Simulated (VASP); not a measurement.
# HgPd (P4/mmm) in VASP: further runs

Runs on HgPd. Level: PBEsol. Tasks: single point.

Everything below comes from runs of VASP 6.6.1. Logs are shortened: lines on timing, memory, paths and dates and some standing lists are left out, and cuts for length are marked.

**1. Starting point**

It takes space group P4/mmm (No. 123, tetragonal). Conventional cell: a = 2.948 Å, b = 2.948 Å, c = 3.666 Å, α = 90.00°, β = 90.00°, γ = 90.00°. Around Hg (site symmetry 4/mmm) lie 8 Pd at 2.78 Å and 4 Hg at 2.95 Å. Pd (site symmetry 4/mmm) is surrounded by 8 Hg at 2.78 Å and 4 Pd at 2.95 Å.

**2. Single point, PBEsol**

Contents of INCAR:

```
  PREC = Accurate
  ENCUT = 520
  EDIFF = 1E-7
  ISMEAR = 0
  SIGMA = 0.1
  LREAL = F
  LASPH = T
  NELM = 60
  ALGO = Fast
  ISIF = 2
  LWAVE = F
  LCHARG = T
  GGA = PS
  LELF = T
  LVHAR = T
  NBANDS = 18
```

Contents of KPOINTS:

```
regular mesh
0
Gamma
  14 14 12
```

Contents of POSCAR:

```
HgPd
1.0
    2.9480961692      0.0000000000      0.0000000000
    0.0000000000      2.9480961692      0.0000000000
    0.0000000000      0.0000000000      3.6658132688
Hg Pd
1 1
Direct
    0.0000000000      0.0000000000      0.0000000000
    0.5000000000      0.5000000000      0.5000000000
```

Potentials or basis: VASP PAW PBE potentials, release 64 (Hg, Pd).

The run is started by

```console
cat potpaw_PBE.64/Hg/POTCAR potpaw_PBE.64/Pd/POTCAR > POTCAR
mpirun -np 1 vasp_std > vasp.out
```

OUTCAR:

```text
PREC = Accurate
   ENCUT = 520
   EDIFF = 1E-7
   ISMEAR = 0
   LREAL = F
   LASPH = T
   NELM = 60
   ISIF = 2
   GGA = PS

 ion  position               nearest neighbor table
   1  0.000  0.000  0.000-   2 2.78   2 2.78   2 2.78   2 2.78   2 2.78   2 2.78   2 2.78   2 2.78

   2  0.500  0.500  0.500-   1 2.78   1 2.78   1 2.78   1 2.78   1 2.78   1 2.78   1 2.78   1 2.78

  LATTYP: Found a simple tetragonal cell.
 ALAT       =     2.9480961692
 C/A-ratio  =     1.2434510472

  Lattice vectors:

 A1 = (   2.9480961692,   0.0000000000,   0.0000000000)
 A2 = (   0.0000000000,   2.9480961692,   0.0000000000)
 A3 = (   0.0000000000,   0.0000000000,   3.6658132688)

Analysis of symmetry for initial positions (statically):
=====================================================================
 Subroutine PRICEL returns:
 Original cell was already a primitive cell.

 Routine SETGRP: Setting up the symmetry group for a
 simple tetragonal supercell.

 Subroutine GETGRP returns: Found 16 space group operations
 (whereof 16 operations were pure point group operations)
 out of a pool of 16 trial point group operations.

The static configuration has the point symmetry D_4h.

Analysis of symmetry for dynamics (positions and initial velocities):
=====================================================================
 Subroutine PRICEL returns:
 Original cell was already a primitive cell.

 Routine SETGRP: Setting up the symmetry group for a
 simple tetragonal supercell.

 Subroutine GETGRP returns: Found 16 space group operations
 (whereof 16 operations were pure point group operations)
 out of a pool of 16 trial point group operations.

The dynamic configuration has the point symmetry D_4h.

 Subroutine INISYM returns: Found 16 space group operations
 (whereof 16 operations are pure point group operations),
 and found     1 'primitive' translations

----------------------------------------------------------------------------------------

                                     Primitive cell

  volume of cell :      31.8606

  direct lattice vectors                    reciprocal lattice vectors
     2.948096169  0.000000000  0.000000000     0.339201960  0.000000000  0.000000000
     0.000000000  2.948096169  0.000000000     0.000000000  0.339201960  0.000000000
     0.000000000  0.000000000  3.665813269     0.000000000  0.000000000  0.272790763

  length of vectors
     2.948096169  2.948096169  3.665813269     0.339201960  0.339201960  0.272790763

  position of ions in fractional coordinates (direct lattice)
     0.000000000  0.000000000  0.000000000
     0.500000000  0.500000000  0.500000000

  ion indices of the primitive-cell ions
   primitive index   ion index
                 1           1
                 2           2

----------------------------------------------------------------------------------------

 KPOINTS: regular mesh

Automatic generation of k-mesh.
 Grid dimensions read from file:
 generate k-points for:   14   14   12

 Generating k-lattice:

  Cartesian coordinates                     Fractional coordinates (reciprocal lattice)
     0.024228711  0.000000000  0.000000000     0.071428571  0.000000000  0.000000000
     0.000000000  0.024228711  0.000000000     0.000000000  0.071428571  0.000000000
     0.000000000  0.000000000  0.022732564     0.000000000  0.000000000  0.083333333

  Length of vectors
     0.024228711  0.024228711  0.022732564

  Shift w.r.t. Gamma in fractional coordinates (k-lattice)
     0.000000000  0.000000000  0.000000000

 Subroutine IBZKPT returns following result:
 ===========================================

 Found    252 irreducible k-points:

 Following reciprocal coordinates:
            Coordinates               Weight
  0.000000  0.000000  0.000000      1.000000
  0.071429  0.000000  0.000000      4.000000
  0.142857  0.000000  0.000000      4.000000
  0.214286  0.000000  0.000000      4.000000
  0.285714  0.000000  0.000000      4.000000
  0.357143  0.000000  0.000000      4.000000
[... 16 lines left out ...]
  0.285714  0.214286  0.000000      8.000000
  0.357143  0.214286  0.000000      8.000000
 [... further k-points ...]
   k-points           NKPTS =    252   k-points in BZ     NKDIM =    252   number of bands    NBANDS=     18
   number of dos      NEDOS =    301   number of ions     NIONS =      2
   total plane-waves  NPLWV =  16128
   dimension x,y,z NGX =    24 NGY =   24 NGZ =   28
   dimension x,y,z NGXF=    48 NGYF=   48 NGZF=   56
   ions per type =               1   1
   NGX,Y,Z   is equivalent  to a cutoff of  13.53, 13.53, 12.70 a.u.
   NGXF,Y,Z  is equivalent  to a cutoff of  27.07, 27.07, 25.40 a.u.
 SYSTEM =  unknown system
   PREC   = accura    normal or accurate (medium, high low for compatibility)
   ISTART =      0    job   : 0-new  1-cont  2-samecut
   ICHARG =      2    charge: 1-file 2-atom 10-const
   ISPIN  =      1    spin polarized calculation?
   LNONCOLLINEAR =      F non collinear calculations
   LSORBIT =      F    spin-orbit coupling
   LASPH  =      T    aspherical Exc in radial PAW
   ENCUT  =  520.0 eV  38.22 Ry    6.18 a.u.   5.48  5.48  6.82*2*pi/ulx,y,z
   NELM   =     60;   NELMIN=  2; NELMDL= -5     # of ELM steps
   EDIFF  = 0.1E-06   stopping-criterion for ELM
   LREAL  =      F    real-space projection
   EDIFFG = 0.1E-05   stopping-criterion for IOM
   NSW    =      0    number of steps for IOM
   IBRION =     -1    ionic relax: 0-MD 1-quasi-New 2-CG
   NFREE  =      0    steps in history (QN), initial steepest desc. (CG)
   ISIF   =      2    stress and relaxation
   ISYM   =      2    0-nonsym 1-usesym 2-fastsym
   POTIM  = 0.5000    time-step for ionic-motion
   TEBEG  =    0.0;   TEEND  =   0.0 temperature during run
   PSTRESS=    0.0 pullay stress
   NELECT =      22.0000    total number of electrons
   NUPDOWN=      -1.0000    fix difference up-down
   EMIN   =  10.00;   EMAX   =-10.00  energy-range for DOS
   EFERMI =   0.00;   METHOD = LEGACY
   ISMEAR =     0;   SIGMA  =   0.10  broadening in eV -4-tet -1-fermi 0-gaus
   EFERMI_NEDOS =   21; number of points for ismear=-14 and -15
   IALGO  =     68    algorithm
   IMIX   =      4    mixing-type and parameters
     AMIX     =   0.40;   BMIX     =  1.00
     AMIX_MAG =   1.60;   BMIX_MAG =  1.00
  volume/ion in A,a.u.               =      15.93       107.50
  Fermi-wavevector in a.u.,A,eV,Ry     =   1.446987  2.734408 28.487474  2.093770
  Thomas-Fermi vector in A             =   2.564993
   LORBIT       =      0    0 simple, 1 ext, 2 COOP (PROOUT), +10 PAW based schemes
   GGA     = PS    functional components
   LHFCALC =     F    Hartree Fock is set to
   AEXX    =    0.0000 exact exchange contribution
   IVDW    =     0    specifies the selected vdW correction
   LEPSILON=     F    determine dielectric tensor
   LRPA    =     F    only Hartree local field effects (RPA)
 non-spin polarized calculation
 RMM-DIIS sequential band-by-band and
 Gauss-broadening in eV      SIGMA  =   0.10
  energy-cutoff  :      520.00
  volume of cell :       31.86
 maximum number of plane-waves:       882
 NGX is ok and might be reduce to    24
   NGX = 11   NGY = 11   NGZ = 13

 number of electron      22.0000002 magnetization

 Free energy of the ion-electron system (eV)
  ---------------------------------------------------
  ext. energy  EPLUGINS =         0.00000000
  ---------------------------------------------------
  free energy    TOTEN  =        -6.90427785 eV

  energy without entropy =       -6.90241422  energy(sigma->0) =       -6.90334603

 E-fermi :   7.6141     XC(G=0): -13.1023

 val. band max:        7.5983302081   @ k =   0.1429   0.1429   0.3333
 cond. band min:       7.6349788746   @ k =   0.5000   0.0000   0.2500
 fundamental gap:      0.0366486664
 Fermi energy:         7.6140565207

 k-point     1 :       0.0000    0.0000    0.0000
  band No.  band energies     occupation
      1      -2.7790      2.00000
      2      -1.4204      2.00000
      3      -1.0966      2.00000
      4       0.4160      2.00000
      5       0.4160      2.00000
      6       1.0270      2.00000
[... 10 lines left out ...]
     17      23.4322      0.00000
     18      24.9235      0.00000

 k-point     2 :       0.0714    0.0000    0.0000
  band No.  band energies     occupation
      1      -2.6665      2.00000
      2      -1.3661      2.00000
      3      -1.0524      2.00000
      4       0.3764      2.00000
      5       0.4348      2.00000
      6       0.9900      2.00000
[... 10 lines left out ...]
     17      23.8126      0.00000
     18      25.2100      0.00000

 k-point     3 :       0.1429    0.0000    0.0000
  band No.  band energies     occupation
      1      -2.3484      2.00000
      2      -1.2051      2.00000
      3      -0.9161      2.00000
      4       0.2669      2.00000
      5       0.4883      2.00000
      6       0.8874      2.00000
[... 10 lines left out ...]
     17      24.0349      0.00000
     18      24.7659      0.00000

 k-point     4 :       0.2143    0.0000    0.0000
  band No.  band energies     occupation
      1      -1.9028      2.00000
      2      -0.9366      2.00000
      3      -0.6634      2.00000
      4       0.1123      2.00000
      5       0.5683      2.00000
      6       0.7428      2.00000
[... 375 lines left out ...]
      4      -0.0953      2.00000
      5       0.2852      2.00000
      6       0.5669      2.00000
[... 10 lines left out ...]
     17      23.6829      0.00000
     18      24.8195      0.00000

 k-point    23 :       0.2857    0.2143    0.0000
  band No.  band energies     occupation
      1      -0.7796      2.00000
      2      -0.4600      2.00000
      3      -0.2490      2.00000
      4      -0.1652      2.00000
      5       0.1670      2.00000
      6       0.8352      2.00000
[... 10 lines left out ...]
     17      22.4758      0.00000
     18      23.3935      0.00000

 k-point    24 :       0.3571    0.2143    0.0000
  band No.  band energies     occupation
      1      -0.6820      2.00000
      2      -0.3991      2.00000
      3      -0.3826      2.00000
      4      -0.0523      2.00000
      5       0.0775      2.00000
      6       1.6416      2.00000
[... 10 lines left out ...]
     17      21.2108      0.00000
     18      21.8941      0.00000

 [... further k-points ...]
[... 5 lines left out ...]
  --------------------------------------------------------------------------------------
  -------------------------------------------------------------------------------------
  Total        2.4289653      2.4289653      2.4620978      0.0000000      0.0000000      0.0000000
  in kB      122.1457237    122.1457237    123.8118601      0.0000000      0.0000000      0.0000000
  external PRESSURE =     122.7011025 kB  Pullay stress =       0.0000000 kB

 VOLUME and BASIS-vectors are now :
 -----------------------------------------------------------------------------
  energy-cutoff  :      520.00
  volume of cell :       31.86
      direct lattice vectors                 reciprocal lattice vectors
     2.948096169  0.000000000  0.000000000     0.339201960  0.000000000  0.000000000
     0.000000000  2.948096169  0.000000000     0.000000000  0.339201960  0.000000000
     0.000000000  0.000000000  3.665813269     0.000000000  0.000000000  0.272790763

 POSITION                                       TOTAL-FORCE (eV/Angst)
 -----------------------------------------------------------------------------------
      0.00000      0.00000      0.00000         0.000000      0.000000      0.000000
      1.47405      1.47405      1.83291         0.000000      0.000000      0.000000
 -----------------------------------------------------------------------------------
    total drift:                                0.000000      0.000000     -0.000000

  FREE ENERGIE OF THE ION-ELECTRON SYSTEM (eV)
  ---------------------------------------------------
  free  energy   TOTEN  =        -6.9042778498 eV

  energy  without entropy=       -6.9024142174  energy(sigma->0) =       -6.90334603
```

Run time: 41 s. Hardware: 1 thread of Intel Xeon 6975P-C (Granite Rapids), shared host; peak memory 0.27 GiB.

What came out:

```
Free energy            : -6.9043 eV
Pressure               : 12.3 GPa
Band gap on the k mesh : none (metal or under the smearing width)
```

Levels at points of the mesh, in eV from the Fermi level:
```csv
k point,band 8,band 9,band 10,band 11,band 12,band 13,band 14,band 15
"(0.00, 0.00, 0.00)",-2.92,-1.55,-1.55,-1.41,2.36,8.57,8.57,8.81
"(0.50, 0.00, 0.00)",-3.81,-3.57,-2.63,-2.10,0.33,10.13,10.54,11.41
"(0.50, 0.50, 0.00)",-1.70,-1.70,-0.80,-0.20,-0.20,3.71,6.95,10.48
"(0.00, 0.00, 0.50)",-4.19,-2.55,-2.55,-2.12,-1.60,13.51,13.51,14.75
"(0.50, 0.00, 0.50)",-1.85,-1.76,-1.54,-1.41,-1.10,2.26,4.85,13.88
"(0.50, 0.50, 0.50)",-4.45,-1.83,-0.79,1.95,5.64,5.64,6.68,6.68
```

Caveat: the PAW data sets were made with another functional, which shifts forces and pressure a little.

**3. Single point, PBEsol**

This run uses another cell than the first one, of 16.44 Å³/atom, 1.032 times its volume.

Contents of INCAR:

```
SYSTEM = HgPd
PREC = Accurate
ENCUT = 520
EDIFF = 1E-6
ISMEAR = 0
SIGMA = 0.1
LREAL = .False.
LASPH = .True.
NELM = 80
ALGO = Fast
ISIF = 2
LWAVE = .False.
LCHARG = .True.
GGA = PS
LELF = .True.
LVHAR = .True.
NBANDS = 18
```

Contents of KPOINTS:

```
regular mesh
0
Gamma
  14 14 12
  0 0 0
```

Contents of POSCAR:

```
HgPd
1.0
    2.9791310411      0.0000000000      0.0000000000
    0.0000000000      2.9791310411      0.0000000000
    0.0000000000      0.0000000000      3.7044036127
Hg Pd
1 1
Direct
    0.0000000000      0.0000000000      0.0000000000
    0.5000000000      0.5000000000      0.5000000000
```

Potentials or basis: VASP PAW PBE potentials, release 64 (Hg, Pd).

The run is started by

```console
cat potpaw_PBE.64/Hg/POTCAR potpaw_PBE.64/Pd/POTCAR > POTCAR
mpirun -np 1 vasp_std > vasp.out
```

Wall time 35 s (1 thread of Intel Xeon 6975P-C (Granite Rapids), shared host); peak memory 0.27 GiB.

It converged, with:

* Free energy: -6.9626 eV
* Pressure: 6.0 GPa
* Band gap on the k mesh: none (metal or under the smearing width)

Stress tensor (GPa, compression positive):
```
5.97 0.00 0.00
0.00 5.97 0.00
0.00 0.00 6.10
```

Levels at points of the mesh, in eV from the Fermi level:
```
           k point  band 9  band 10  band 11  band 12  band 13  band 14
(0.00, 0.00, 0.00)   -1.53    -1.53    -1.37     2.37     8.46     8.46
(0.50, 0.00, 0.00)   -3.57    -2.52    -2.02     0.31     9.90    10.27
(0.50, 0.50, 0.00)   -1.68    -0.78    -0.12    -0.12     3.48     6.71
(0.00, 0.00, 0.50)   -2.44    -2.44    -2.04    -1.54    13.21    13.21
(0.50, 0.00, 0.50)   -1.71    -1.51    -1.38    -0.99     2.10     4.65
(0.50, 0.50, 0.50)   -1.76    -0.78     1.79     5.52     5.52     6.53
```

Caveat: the PAW data sets were made with another functional, which shifts forces and pressure a little.
